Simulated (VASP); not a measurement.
# InRh (Pm-3m) in VASP: a series of runs

Runs on InRh. Level: PBEsol. Tasks: single point.

Program: VASP 6.6.1. These are calculated values, not measurements. Logs are shortened: lines on timing, memory, paths and dates and some standing lists are left out, and cuts for length are marked.

## 1. Starting point

The structure is cubic, space group Pm-3m (No. 221). Conventional cell: a = 3.196 Å, b = 3.196 Å, c = 3.196 Å, α = 90.00°, β = 90.00°, γ = 90.00°. Around In (site symmetry m-3m) lie 8 Rh at 2.77 Å. Rh (site symmetry m-3m) is surrounded by 8 In at 2.77 Å.

## 2. Single point, PBEsol

Input file INCAR:

```
PREC = Accurate
ENCUT = 520
EDIFF = 1E-6
ISMEAR = -1
SIGMA = 0.1
LREAL = F
LASPH = T
NELM = 60
ALGO = Normal
ISIF = 2
LWAVE = F
LCHARG = T
GGA = PS
LELF = T
LVHAR = T
NBANDS = 21
```

Input file KPOINTS:

```
Automatic mesh
0
Gamma
  7 7 7
```

Input file POSCAR:

```
InRh
1.0
    3.1960000000      0.0000000000      0.0000000000
    0.0000000000      3.1960000000      0.0000000000
    0.0000000000      0.0000000000      3.1960000000
In Rh
1 1
Direct
    0.5000000000      0.5000000000      0.5000000000
    0.0000000000      0.0000000000      0.0000000000
```

Potentials or basis: VASP PAW PBE potentials, release 64 (In_d, Rh_pv).

The run is started by

```sh
cat potpaw_PBE.64/In_d/POTCAR potpaw_PBE.64/Rh_pv/POTCAR > POTCAR
mpirun -np 1 vasp_std > vasp.out
```

OUTCAR:

```text
PREC = Accurate
   ENCUT = 520
   EDIFF = 1E-6
   ISMEAR = -1
   LREAL = F
   LASPH = T
   NELM = 60
   ISIF = 2
   GGA = PS

 ion  position               nearest neighbor table
   1  0.500  0.500  0.500-   2 2.77   2 2.77   2 2.77   2 2.77   2 2.77   2 2.77   2 2.77   2 2.77

   2  0.000  0.000  0.000-   1 2.77   1 2.77   1 2.77   1 2.77   1 2.77   1 2.77   1 2.77   1 2.77

  LATTYP: Found a simple cubic cell.
 ALAT       =     3.1960000000

  Lattice vectors:

 A1 = (   3.1960000000,   0.0000000000,   0.0000000000)
 A2 = (   0.0000000000,   3.1960000000,   0.0000000000)
 A3 = (   0.0000000000,   0.0000000000,   3.1960000000)

Analysis of symmetry for initial positions (statically):
=====================================================================
 Subroutine PRICEL returns:
 Original cell was already a primitive cell.

 Routine SETGRP: Setting up the symmetry group for a
 simple cubic supercell.

 Subroutine GETGRP returns: Found 48 space group operations
 (whereof 48 operations were pure point group operations)
 out of a pool of 48 trial point group operations.

The static configuration has the point symmetry O_h .

Analysis of symmetry for dynamics (positions and initial velocities):
=====================================================================
 Subroutine PRICEL returns:
 Original cell was already a primitive cell.

 Routine SETGRP: Setting up the symmetry group for a
 simple cubic supercell.

 Subroutine GETGRP returns: Found 48 space group operations
 (whereof 48 operations were pure point group operations)
 out of a pool of 48 trial point group operations.

The dynamic configuration has the point symmetry O_h .

 Subroutine INISYM returns: Found 48 space group operations
 (whereof 48 operations are pure point group operations),
 and found     1 'primitive' translations

----------------------------------------------------------------------------------------

                                     Primitive cell

  volume of cell :      32.6453

  direct lattice vectors                    reciprocal lattice vectors
     3.196000000  0.000000000  0.000000000     0.312891114  0.000000000  0.000000000
     0.000000000  3.196000000  0.000000000     0.000000000  0.312891114  0.000000000
     0.000000000  0.000000000  3.196000000     0.000000000  0.000000000  0.312891114

  length of vectors
     3.196000000  3.196000000  3.196000000     0.312891114  0.312891114  0.312891114

  position of ions in fractional coordinates (direct lattice)
     0.500000000  0.500000000  0.500000000
     0.000000000  0.000000000  0.000000000

  ion indices of the primitive-cell ions
   primitive index   ion index
                 1           1
                 2           2

----------------------------------------------------------------------------------------

 KPOINTS: Automatic mesh

Automatic generation of k-mesh.
 Grid dimensions read from file:
 generate k-points for:    7    7    7

 Generating k-lattice:

  Cartesian coordinates                     Fractional coordinates (reciprocal lattice)
     0.044698731  0.000000000  0.000000000     0.142857143  0.000000000  0.000000000
     0.000000000  0.044698731  0.000000000     0.000000000  0.142857143  0.000000000
     0.000000000  0.000000000  0.044698731     0.000000000  0.000000000  0.142857143

  Length of vectors
     0.044698731  0.044698731  0.044698731

  Shift w.r.t. Gamma in fractional coordinates (k-lattice)
     0.000000000  0.000000000  0.000000000

 Subroutine IBZKPT returns following result:
 ===========================================

 Found     20 irreducible k-points:

 Following reciprocal coordinates:
            Coordinates               Weight
  0.000000  0.000000  0.000000      1.000000
  0.142857  0.000000  0.000000      6.000000
  0.285714  0.000000  0.000000      6.000000
  0.428571  0.000000  0.000000      6.000000
  0.142857  0.142857  0.000000     12.000000
  0.285714  0.142857  0.000000     24.000000
[... 12 lines left out ...]
  0.428571  0.428571  0.285714     24.000000
  0.428571  0.428571  0.428571      8.000000
   k-points           NKPTS =     20   k-points in BZ     NKDIM =     20   number of bands    NBANDS=     21
   number of dos      NEDOS =    301   number of ions     NIONS =      2
   total plane-waves  NPLWV =  13824
   dimension x,y,z NGX =    24 NGY =   24 NGZ =   24
   dimension x,y,z NGXF=    48 NGYF=   48 NGZF=   48
   ions per type =               1   1
   NGX,Y,Z   is equivalent  to a cutoff of  12.48, 12.48, 12.48 a.u.
   NGXF,Y,Z  is equivalent  to a cutoff of  24.97, 24.97, 24.97 a.u.
 SYSTEM =  unknown system
   PREC   = accura    normal or accurate (medium, high low for compatibility)
   ISTART =      0    job   : 0-new  1-cont  2-samecut
   ICHARG =      2    charge: 1-file 2-atom 10-const
   ISPIN  =      1    spin polarized calculation?
   LNONCOLLINEAR =      F non collinear calculations
   LSORBIT =      F    spin-orbit coupling
   LASPH  =      T    aspherical Exc in radial PAW
   ENCUT  =  520.0 eV  38.22 Ry    6.18 a.u.   5.94  5.94  5.94*2*pi/ulx,y,z
   NELM   =     60;   NELMIN=  2; NELMDL= -5     # of ELM steps
   EDIFF  = 0.1E-05   stopping-criterion for ELM
   LREAL  =      F    real-space projection
   EDIFFG = 0.1E-04   stopping-criterion for IOM
   NSW    =      0    number of steps for IOM
   IBRION =     -1    ionic relax: 0-MD 1-quasi-New 2-CG
   NFREE  =      0    steps in history (QN), initial steepest desc. (CG)
   ISIF   =      2    stress and relaxation
   ISYM   =      2    0-nonsym 1-usesym 2-fastsym
   POTIM  = 0.5000    time-step for ionic-motion
   TEBEG  =    0.0;   TEEND  =   0.0 temperature during run
   PSTRESS=    0.0 pullay stress
   NELECT =      28.0000    total number of electrons
   NUPDOWN=      -1.0000    fix difference up-down
   EMIN   =  10.00;   EMAX   =-10.00  energy-range for DOS
   EFERMI =   0.00;   METHOD = LEGACY
   ISMEAR =    -1;   SIGMA  =   0.10  broadening in eV -4-tet -1-fermi 0-gaus
   EFERMI_NEDOS =   21; number of points for ismear=-14 and -15
   IALGO  =     38    algorithm
   IMIX   =      4    mixing-type and parameters
     AMIX     =   0.40;   BMIX     =  1.00
     AMIX_MAG =   1.60;   BMIX_MAG =  1.00
  volume/ion in A,a.u.               =      16.32       110.15
  Fermi-wavevector in a.u.,A,eV,Ry     =   1.555443  2.939361 32.917971  2.419403
  Thomas-Fermi vector in A             =   2.659383
   LORBIT       =      0    0 simple, 1 ext, 2 COOP (PROOUT), +10 PAW based schemes
   GGA     = PS    functional components
   LHFCALC =     F    Hartree Fock is set to
   AEXX    =    0.0000 exact exchange contribution
   IVDW    =     0    specifies the selected vdW correction
   LEPSILON=     F    determine dielectric tensor
   LRPA    =     F    only Hartree local field effects (RPA)
 non-spin polarized calculation
  energy-cutoff  :      520.00
  volume of cell :       32.65
 maximum number of plane-waves:       896
 NGX is ok and might be reduce to    24
   NGX = 11   NGY = 11   NGZ = 11

 number of electron      28.0000003 magnetization

 Free energy of the ion-electron system (eV)
  ---------------------------------------------------
  ext. energy  EPLUGINS =         0.00000000
  ---------------------------------------------------
  free energy    TOTEN  =       -11.99786063 eV

  energy without entropy =      -11.96579200  energy(sigma->0) =      -11.98182632

 E-fermi :  11.4637     XC(G=0): -12.9646

 val. band max:       11.1897710148   @ k =   0.4286   0.4286   0.0000
 cond. band min:      11.5083307910   @ k =   0.4286   0.0000   0.0000
 fundamental gap:      0.3185597761
 Fermi energy:        11.4637287799

 k-point     1 :       0.0000    0.0000    0.0000
  band No.  band energies     occupation
      1     -34.6271      2.00000
      2     -34.6271      2.00000
      3     -34.6271      2.00000
      4      -3.4783      2.00000
      5      -3.4783      2.00000
      6      -2.9689      2.00000
[... 13 lines left out ...]
     20      23.1941      0.00000
     21      27.4870      0.00000

 k-point     2 :       0.1429    0.0000    0.0000
  band No.  band energies     occupation
      1     -34.6400      2.00000
      2     -34.6262      2.00000
      3     -34.6262      2.00000
      4      -3.4629      2.00000
      5      -3.3958      2.00000
      6      -2.9923      2.00000
[... 13 lines left out ...]
     20      25.1394      0.00000
     21      27.2498      0.00000

 k-point     3 :       0.2857    0.0000    0.0000
  band No.  band energies     occupation
      1     -34.6688      2.00000
      2     -34.6242      2.00000
      3     -34.6242      2.00000
      4      -3.4282      2.00000
      5      -3.2118      2.00000
      6      -3.0442      2.00000
[... 13 lines left out ...]
     20      26.7858      0.00000
     21      26.7860      0.00000

 k-point     4 :       0.4286    0.0000    0.0000
  band No.  band energies     occupation
      1     -34.6918      2.00000
      2     -34.6226      2.00000
      3     -34.6226      2.00000
      4      -3.4001      2.00000
      5      -3.0854      2.00000
      6      -3.0854      2.00000
[... 13 lines left out ...]
     20      24.1287      0.00000
     21      24.1287      0.00000

 k-point     5 :       0.1429    0.1429    0.0000
  band No.  band energies     occupation
      1     -34.6395      2.00000
      2     -34.6384      2.00000
      3     -34.6253      2.00000
      4      -3.4178      2.00000
      5      -3.3445      2.00000
      6      -3.0247      2.00000
[... 13 lines left out ...]
     20      25.3234      0.00000
     21      26.5071      0.00000
[... 286 lines left out ...]
     20      21.5209      0.00000
     21      27.1513      0.00000

 k-point    18 :       0.4286    0.2857    0.2857
  band No.  band energies     occupation
      1     -34.6830      2.00000
      2     -34.6589      2.00000
      3     -34.6587      2.00000
      4      -3.2850      2.00000
      5      -3.2153      2.00000
      6      -3.1723      2.00000
[... 13 lines left out ...]
     20      22.1617      0.00000
     21      25.0671      0.00000

 k-point    19 :       0.4286    0.4286    0.2857
  band No.  band energies     occupation
      1     -34.6809      2.00000
      2     -34.6808      2.00000
      3     -34.6569      2.00000
      4      -3.3249      2.00000
      5      -3.2297      2.00000
      6      -3.2291      2.00000
[... 13 lines left out ...]
     20      20.3034      0.00000
     21      22.7124      0.00000

 k-point    20 :       0.4286    0.4286    0.4286
  band No.  band energies     occupation
      1     -34.6790      2.00000
      2     -34.6790      2.00000
      3     -34.6789      2.00000
      4      -3.2965      2.00000
      5      -3.2767      2.00000
      6      -3.2767      2.00000
[... 13 lines left out ...]
     20      17.9593      0.00000
     21      20.2005      0.00000

------------------------ aborting loop because EDIFF is reached ----------------------------------------

  FORCE on cell =-STRESS in cart. coord.  units (eV):
  Direction    XX          YY          ZZ          XY          YZ          ZX
  --------------------------------------------------------------------------------------
  -------------------------------------------------------------------------------------
  Total       -0.1893542     -0.1893542     -0.1893542      0.0000000     -0.0000000     -0.0000000
  in kB       -9.2931978     -9.2931978     -9.2931978      0.0000000     -0.0000000     -0.0000000
  external PRESSURE =      -9.2931978 kB  Pullay stress =       0.0000000 kB

 VOLUME and BASIS-vectors are now :
 -----------------------------------------------------------------------------
  energy-cutoff  :      520.00
  volume of cell :       32.65
      direct lattice vectors                 reciprocal lattice vectors
     3.196000000  0.000000000  0.000000000     0.312891114  0.000000000  0.000000000
     0.000000000  3.196000000  0.000000000     0.000000000  0.312891114  0.000000000
     0.000000000  0.000000000  3.196000000     0.000000000  0.000000000  0.312891114

 POSITION                                       TOTAL-FORCE (eV/Angst)
 -----------------------------------------------------------------------------------
      1.59800      1.59800      1.59800         0.000000      0.000000      0.000000
      0.00000      0.00000      0.00000         0.000000      0.000000      0.000000
 -----------------------------------------------------------------------------------
    total drift:                                0.000000      0.000000     -0.000000

  FREE ENERGIE OF THE ION-ELECTRON SYSTEM (eV)
  ---------------------------------------------------
  free  energy   TOTEN  =       -11.9978606292 eV

  energy  without entropy=      -11.9657920012  energy(sigma->0) =      -11.98182632
```

Wall time 20 s (1 thread of AMD EPYC 7R13, shared host); peak memory 0.11 GiB.

Results:

| Quantity | Value |
| --- | --- |
| Free energy | -11.9979 eV |
| Pressure | -0.9 GPa |
| Band gap on the k mesh | none (metal or under the smearing width) |

Caveat: the PAW data sets were made with another functional, which shifts forces and pressure a little.

## 3. Single point, PBEsol

Input file INCAR:

```
SYSTEM = InRh
PREC = Accurate ; ENCUT = 520
EDIFF = 1E-6 ; ISMEAR = -1
SIGMA = 0.1 ; LREAL = .FALSE.
LASPH = .TRUE. ; NELM = 100
ALGO = Normal ; ISIF = 2
LWAVE = .FALSE. ; LCHARG = .TRUE.
GGA = PS ; LELF = .TRUE.
LVHAR = .TRUE. ; NBANDS = 21
```

Input file KPOINTS:

```
regular mesh
0
G
  7 7 7
  0 0 0
```

POSCAR is that of step 2.

Potentials or basis: VASP PAW PBE potentials, release 64 (In_d, Rh_pv).

The run is started by

```sh
cat potpaw_PBE.64/In_d/POTCAR potpaw_PBE.64/Rh_pv/POTCAR > POTCAR
mpirun -np 1 vasp_std > vasp.out
```

It took 21 s on 1 thread of AMD EPYC 7R13, shared host; peak memory 0.11 GiB.

Results (log left out):

| Property | Result |
| --- | --- |
| Free energy | -11.9979 eV |
| Pressure | -0.9 GPa |
| Band gap on the k mesh | none (metal or under the smearing width) |

Levels at points of the mesh, in eV from the Fermi level:
```csv
k point,band 12,band 13,band 14,band 15,band 16,band 17
"(0.00, 0.00, 0.00)",-1.24,-1.24,-1.24,4.53,4.53,4.53
```

Caveat: the PAW data sets were made with another functional, which shifts forces and pressure a little.
